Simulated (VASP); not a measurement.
**YSb: equation of state with r2SCAN**

YSb:

```
CELL_PARAMETERS angstrom
0.00000 3.10553 3.10553
3.10553 0.00000 3.10553
3.10553 3.10553 0.00000
ATOMIC_POSITIONS crystal
Sb 0.00000 0.00000 0.00000
Y 0.50000 0.50000 0.50000
```

| Quantity | Value |
| --- | --- |
| Program | VASP 6.6.1 |
| Task | equation of state |
| Functional | r2SCAN |
| Potentials or basis | VASP PAW PBE potentials, release 64 (Sb, Y_sv) |
| Cutoff | 520 eV |
| k mesh | 8 × 8 × 8 |
| Occupations | fermi-dirac, width 0.05 eV |
| Spin | no spin polarisation |
| Ladder | gaps |
| Further INCAR settings | ALGO = Normal; EDIFF = 1e-06 |

```json
{
  "Equilibrium volume": "29.96 Å³/atom",
  "Bulk modulus": "63 GPa",
  "Pressure derivative of the bulk modulus": "4.0 (rough: it moves with the points fitted)"
}
```

Energy against volume, from the lowest point:
| volume (Å³/atom) | energy (meV/atom) |
| --- | --- |
| 28.753 | 10.31 |
| 29.352 | 2.55 |
| 29.951 | 0.00 |
| 30.550 | 2.17 |
| 31.149 | 8.62 |

All runs of the series together: 9.8 min on 1 thread of AMD EPYC 9R14 (Zen 4) (shared host).

Caveat: the PAW data sets were made with another functional, which shifts forces and pressure a little. Spin-orbit coupling is left out, which matters for the levels of Sb.
